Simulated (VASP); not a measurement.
Here is a VASP 6.6.1 calculation.

The input INCAR:

```
PREC = Accurate
ENCUT = 520
EDIFF = 1E-6
ISMEAR = -1
SIGMA = 0.05
LREAL = F
LASPH = T
NELM = 100
ALGO = Fast
ISIF = 2
LWAVE = F
LCHARG = T
GGA = PE
LELF = T
LVHAR = T
NBANDS = 66
```

KPOINTS

```
regular mesh
0
Gamma
  3 3 1
```

The input POSCAR:

```
Cs4Cd2Cl7
1.0
    0.0000000000      5.2076860000      0.0000000000
    5.2076860000      0.0000000000      0.0000000000
    5.2076860000      5.2076860000    -16.7121200000
Cs Cd Cl
4 2 7
Direct
    0.3926446145      0.3261576949      0.1410622949
    0.6183574653      0.7295156649      0.3500540326
    0.3144956581      0.4258856306      0.6504064116
    0.6742565641      0.6078850509      0.8593766081
    0.0344373620     -0.0350259274      0.0002377317
   -0.0090058115     -0.0191060748      0.5000630680
    0.1437645376      0.2197810255      0.3365489836
    0.8813721705      0.8071171175      0.1565296922
    0.5344024176     -0.0354458797      0.0001927942
    0.0339959333      0.4652634867      0.0002244479
    0.1940501151      0.1196836882      0.8439218364
    0.8138602363      0.8886331777      0.6637626465
    0.5024226250      0.1469541885      0.5000181904
```

Potentials or basis: VASP PAW PBE potentials, release 64 (Cs_sv, Cd, Cl).

Launch:

```bash
$ cat potpaw_PBE.64/Cs_sv/POTCAR potpaw_PBE.64/Cd/POTCAR potpaw_PBE.64/Cl/POTCAR > POTCAR
$ mpirun -np 1 vasp_std > vasp.out
```

**Question.** Predict the band gap on the k mesh.

**Answer.** None (metal or under the smearing width).

**Question.** Predict the largest force.

**Answer.** 0.257 eV/Å.

Forces in eV/Å, atoms in the order of the input:
```
Cs   0.012 -0.008 -0.001
Cs   0.009  0.051 -0.032
Cs   0.013  0.055  0.031
Cs   0.012 -0.008  0.001
Cd   0.019 -0.010  0.000
Cd   0.040  0.084 -0.001
Cl   0.031  0.016  0.031
Cl   0.010 -0.017 -0.022
Cl   0.006  0.018 -0.001
Cl  -0.014  0.003  0.001
Cl   0.010 -0.018  0.022
Cl   0.032  0.019 -0.030
Cl  -0.179 -0.184  0.000
```

Caveat: the k mesh is coarse (spacing up to 0.42 Å⁻¹), so the values aren't converged; an odd number of electrons without spin polarisation forces a metal; a magnetic or distorted state may lie lower. The run has no spin-orbit coupling, so splittings on Cs are missing.

The PBE single point behind this (13 atoms in its input) took 2.8 min on one MPI rank of Intel Xeon 6975P-C (Granite Rapids). The host was shared with other jobs, which can slow a run.
